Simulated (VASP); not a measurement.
# BaNa4O3 (P-3m1) in VASP: notebook

Runs on BaNa4O3. Level: PBE. Tasks: single point, relaxation of cell and atoms.

Program: VASP 6.6.1. These are calculated values, not measurements. Logs are shortened: lines on timing, memory, paths and dates and some standing lists are left out, and cuts for length are marked.

## Step 1: The cell of the first run

It takes space group P-3m1 (No. 164, trigonal). Conventional cell: a = 3.830 Å, b = 3.830 Å, c = 13.646 Å, α = 90.00°, β = 90.00°, γ = 120.00°. Na (site symmetry 3m) has 3 O at 2.31 Å within 3.1 Å. Within 3.1 Å of Na (site symmetry 3m) lie 3 O at 2.37 Å and 3 Na at 2.80 Å. Ba (site symmetry -3m) has 2 O at 2.30 Å within 3.0 Å. Within 3.1 Å of O (site symmetry -3m) lie 6 Na at 2.37 Å. O (site symmetry 3m) has 1 Ba at 2.30 Å and 3 Na at 2.31 Å within 3.0 Å.

The cell was generated, and may not be a known phase.

## Step 2: Single point, PBE

INCAR

```
SYSTEM = BaNa4O3
PREC = Accurate
ENCUT = 600
EDIFF = 1E-6
ISMEAR = 0
SIGMA = 0.15
LREAL = .FALSE.
LASPH = .TRUE.
NELM = 120
ALGO = Normal
ISIF = 2
LWAVE = .FALSE.
LCHARG = .FALSE.
GGA = PE
NBANDS = 38
GGA_COMPAT = .FALSE.
```

KPOINTS

```
regular mesh
0
G
  4 4 1
  0 0 0
```

POSCAR

```
BaNa4O3
1.0
    3.8296128319      0.0000000032      0.0000000000
   -1.9148064187      3.3165419975      0.0000000000
    0.0000000000      0.0000000000     13.6457979667
Na Ba O
4 1 3
Direct
    0.3333333333      0.6666666667      0.7821565552
    0.3333333333      0.6666666667      0.4368698578
    0.6666666667      0.3333333333      0.2178434448
    0.6666666667      0.3333333333      0.5631301422
    0.0000000000      0.0000000000      0.0000000000
    0.0000000000      0.0000000000      0.5000000000
    0.0000000000      0.0000000000      0.1685352805
    0.0000000000      0.0000000000      0.8314647195
```

Potentials or basis: VASP PAW PBE potentials, release 64 (Na_pv, Ba_sv, O).

Command:

```bash
$ cat potpaw_PBE.64/Na_pv/POTCAR potpaw_PBE.64/Ba_sv/POTCAR potpaw_PBE.64/O/POTCAR > POTCAR
$ mpirun -np 1 vasp_std > vasp.out
```

OUTCAR:

```text
SYSTEM = BaNa4O3
   PREC = Accurate
   ENCUT = 600
   EDIFF = 1E-6
   ISMEAR = 0
   LREAL = .FALSE.
   LASPH = .TRUE.
   NELM = 120
   ISIF = 2
   GGA = PE

 ion  position               nearest neighbor table
   1  0.333  0.667  0.782-   8 2.31   8 2.31   8 2.31   5 3.70   5 3.70   5 3.70
   2  0.333  0.667  0.437-   6 2.37   6 2.37   6 2.37
   3  0.667  0.333  0.218-   7 2.31   7 2.31   7 2.31   5 3.70   5 3.70   5 3.70
   4  0.667  0.333  0.563-   6 2.37   6 2.37   6 2.37
   5  0.000  0.000  0.000-   7 2.30   8 2.30   1 3.70   3 3.70   3 3.70   1 3.70   3 3.70   1 3.70

   6  0.000  0.000  0.500-   2 2.37   4 2.37   4 2.37   2 2.37   4 2.37   2 2.37
   7  0.000  0.000  0.169-   5 2.30   3 2.31   3 2.31   3 2.31
   8  0.000  0.000  0.831-   5 2.30   1 2.31   1 2.31   1 2.31

  LATTYP: Found a hexagonal cell.
 ALAT       =     3.8296128319
 C/A-ratio  =     3.5632317327

  Lattice vectors:

 A1 = (   3.8296128319,   0.0000000032,   0.0000000000)
 A2 = (  -1.9148064187,   3.3165419975,   0.0000000000)
 A3 = (   0.0000000000,   0.0000000000,  13.6457979667)

Analysis of symmetry for initial positions (statically):
=====================================================================
 Subroutine PRICEL returns:
 Original cell was already a primitive cell.

 Routine SETGRP: Setting up the symmetry group for a
 hexagonal supercell.

 Subroutine GETGRP returns: Found 12 space group operations
 (whereof 12 operations were pure point group operations)
 out of a pool of 24 trial point group operations.

The static configuration has the point symmetry D_3d.

Analysis of symmetry for dynamics (positions and initial velocities):
=====================================================================
 Subroutine PRICEL returns:
 Original cell was already a primitive cell.

 Routine SETGRP: Setting up the symmetry group for a
 hexagonal supercell.

 Subroutine GETGRP returns: Found 12 space group operations
 (whereof 12 operations were pure point group operations)
 out of a pool of 24 trial point group operations.

The dynamic configuration has the point symmetry D_3d.

 Subroutine INISYM returns: Found 12 space group operations
 (whereof 12 operations are pure point group operations),
 and found     1 'primitive' translations

----------------------------------------------------------------------------------------

[... 88 lines left out ...]
   NFREE  =      0    steps in history (QN), initial steepest desc. (CG)
   ISIF   =      2    stress and relaxation
   ISYM   =      2    0-nonsym 1-usesym 2-fastsym
   POTIM  = 0.5000    time-step for ionic-motion
   TEBEG  =    0.0;   TEEND  =   0.0 temperature during run
   PSTRESS=    0.0 pullay stress
   NELECT =      56.0000    total number of electrons
   NUPDOWN=      -1.0000    fix difference up-down
   EMIN   =  10.00;   EMAX   =-10.00  energy-range for DOS
   EFERMI =   0.00;   METHOD = LEGACY
   ISMEAR =     0;   SIGMA  =   0.15  broadening in eV -4-tet -1-fermi 0-gaus
   EFERMI_NEDOS =   21; number of points for ismear=-14 and -15
   IALGO  =     38    algorithm
   IMIX   =      4    mixing-type and parameters
     AMIX     =   0.40;   BMIX     =  1.00
     AMIX_MAG =   1.60;   BMIX_MAG =  1.00
  volume/ion in A,a.u.               =      21.66       146.20
  Fermi-wavevector in a.u.,A,eV,Ry     =   1.123374  2.122869 17.170135  1.261969
  Thomas-Fermi vector in A             =   2.260040
   LORBIT       =      0    0 simple, 1 ext, 2 COOP (PROOUT), +10 PAW based schemes
   GGA     = PE    functional components
   LHFCALC =     F    Hartree Fock is set to
   AEXX    =    0.0000 exact exchange contribution
   IVDW    =     0    specifies the selected vdW correction
   LEPSILON=     F    determine dielectric tensor
   LRPA    =     F    only Hartree local field effects (RPA)
 non-spin polarized calculation
 Gauss-broadening in eV      SIGMA  =   0.15
  energy-cutoff  :      600.00
  volume of cell :      173.32
 maximum number of plane-waves:      5797
 NGX is ok and might be reduce to    32
   NGX = 15   NGY = 15   NGZ = 55

 number of electron      56.0000013 magnetization

 Free energy of the ion-electron system (eV)
  ---------------------------------------------------
  ext. energy  EPLUGINS =         0.00000000
  ---------------------------------------------------
  free energy    TOTEN  =       -30.56099760 eV

  energy without entropy =      -30.49644345  energy(sigma->0) =      -30.52872053

 E-fermi :   0.5059     XC(G=0):  -7.7161

 val. band max:        0.4583662352   @ k =   0.5000   0.0000   0.0000
 cond. band min:       0.9257510190   @ k =   0.2500   0.0000   0.0000
 fundamental gap:      0.4673847837
 Fermi energy:         0.5059330554

 k-point     1 :       0.0000    0.0000    0.0000
  band No.  band energies     occupation
      1     -27.0923      2.00000
      2     -22.3490      2.00000
      3     -22.2263      2.00000
      4     -22.1761      2.00000
      5     -22.1761      2.00000
      6     -22.0961      2.00000
[... 153 lines left out ...]
     37       7.5937      0.00000
     38       8.1281      0.00000

------------------------ aborting loop because EDIFF is reached ----------------------------------------

  FORCE on cell =-STRESS in cart. coord.  units (eV):
  Direction    XX          YY          ZZ          XY          YZ          ZX
  --------------------------------------------------------------------------------------
  -------------------------------------------------------------------------------------
  Total       -0.0932379     -0.0932379      3.9947553     -0.0000000     -0.0000000      0.0000000
  in kB       -0.8619135     -0.8619135     36.9284822     -0.0000000     -0.0000000      0.0000000
  external PRESSURE =      11.7348851 kB  Pullay stress =       0.0000000 kB

 VOLUME and BASIS-vectors are now :
 -----------------------------------------------------------------------------
  energy-cutoff  :      600.00
  volume of cell :      173.32
      direct lattice vectors                 reciprocal lattice vectors
     3.829612832  0.000000003  0.000000000     0.261123002  0.150759436  0.000000000
    -1.914806419  3.316541997  0.000000000    -0.000000000  0.301518871  0.000000000
     0.000000000  0.000000000 13.645797967     0.000000000  0.000000000  0.073282633

 POSITION                                       TOTAL-FORCE (eV/Angst)
 -----------------------------------------------------------------------------------
     -0.00000      2.21103     10.67315        -0.000000      0.000000      0.029430
     -0.00000      2.21103      5.96144        -0.000000      0.000000     -0.020892
      1.91481      1.10551      2.97265         0.000000     -0.000000     -0.029430
      1.91481      1.10551      7.68436        -0.000000     -0.000000      0.020892
      0.00000      0.00000      0.00000         0.000000     -0.000000      0.000000
      0.00000      0.00000      6.82290         0.000000     -0.000000      0.000000
      0.00000      0.00000      2.29980        -0.000000      0.000000      0.860938
      0.00000      0.00000     11.34600         0.000000     -0.000000     -0.860938
 -----------------------------------------------------------------------------------
    total drift:                               -0.000000     -0.000000      0.000000

  FREE ENERGIE OF THE ION-ELECTRON SYSTEM (eV)
  ---------------------------------------------------
  free  energy   TOTEN  =       -30.5609975985 eV

  energy  without entropy=      -30.4964434533  energy(sigma->0) =      -30.52872053
```

OSZICAR:

```text
N       E                     dE             d eps       ncg     rms          rms(c)
DAV:   1     0.663539572100E+03    0.66354E+03   -0.29741E+04   304   0.171E+03
DAV:   2     0.495733677742E+02   -0.61397E+03   -0.58493E+03   328   0.459E+02
DAV:   3    -0.387634482149E+02   -0.88337E+02   -0.83835E+02   374   0.172E+02
DAV:   4    -0.432572516438E+02   -0.44938E+01   -0.44656E+01   378   0.382E+01
DAV:   5    -0.434188645044E+02   -0.16161E+00   -0.16143E+00   402   0.658E+00    0.191E+01
DAV:   6    -0.323809930687E+02    0.11038E+02   -0.66587E+01   414   0.419E+01    0.144E+01
DAV:   7    -0.313080772725E+02    0.10729E+01   -0.14858E+01   356   0.126E+01    0.452E+00
DAV:   8    -0.307157771332E+02    0.59230E+00   -0.18246E+00   384   0.520E+00    0.405E+00
DAV:   9    -0.305935976826E+02    0.12218E+00   -0.47875E-01   364   0.346E+00    0.200E+00
DAV:  10    -0.305552551188E+02    0.38343E-01   -0.20685E-01   366   0.159E+00    0.623E-01
DAV:  11    -0.305588899363E+02   -0.36348E-02   -0.53686E-02   382   0.602E-01    0.392E-01
DAV:  12    -0.305600440733E+02   -0.11541E-02   -0.91093E-03   376   0.323E-01    0.172E-01
DAV:  13    -0.305614673044E+02   -0.14232E-02   -0.52176E-03   368   0.199E-01    0.233E-01
DAV:  14    -0.305611173651E+02    0.34994E-03   -0.86488E-05   364   0.535E-02    0.143E-01
DAV:  15    -0.305611088934E+02    0.84717E-05   -0.19381E-03   334   0.103E-01    0.925E-02
DAV:  16    -0.305610111966E+02    0.97697E-04   -0.26611E-04   362   0.381E-02    0.375E-02
DAV:  17    -0.305609973503E+02    0.13846E-04   -0.12463E-05   316   0.149E-02    0.106E-02
DAV:  18    -0.305609975985E+02   -0.24821E-06   -0.12279E-06   288   0.551E-03
   1 F= -.30560998E+02 E0= -.30528721E+02  d E =-.645541E-01
```

It took 49 s on 1 thread of Intel Xeon 8481C, shared host; peak memory 0.33 GiB.

What came out:

| Item | Value |
| --- | --- |
| Free energy | -30.5610 eV |
| Pressure | 1.2 GPa |
| Largest force | 0.861 eV/Å |
| Band gap on the k mesh | zero (bands 28 and 29 overlap by 0.27 eV) |

Forces in eV/Å, atoms in the order of the input:
```
Na   0.000  0.000  0.029
Na   0.000  0.000 -0.021
Na   0.000  0.000 -0.029
Na   0.000  0.000  0.021
Ba   0.000  0.000  0.000
O    0.000  0.000  0.000
O    0.000  0.000  0.861
O    0.000  0.000 -0.861
```

Stress tensor (GPa, compression positive):
```
-0.09  0.00  0.00
 0.00 -0.09  0.00
 0.00  0.00  3.69
```

Levels at points of the mesh, in eV from the Fermi level:
```
           k point  band 24  band 25  band 26  band 27  band 28  band 29  band 30  band 31  band 32  band 33
(0.00, 0.00, 0.00)    -0.82    -0.76    -0.76    -0.34    -0.34    -0.32     0.98     2.44     2.88     2.88
(0.50, 0.00, 0.00)    -1.25    -0.89    -0.65    -0.48    -0.06    -0.05     3.20     4.06     4.35     4.49
```

Caveat: the k points lie up to 0.47 Å⁻¹ apart; semilocal functionals underestimate gaps, and a narrow one can read as zero; spin-orbit coupling is left out, which moves the levels of the heavy elements.

(Continued in part 2 of 2.)

The gap in the log of VASP goes by the Fermi energy; the results here count the filled bands.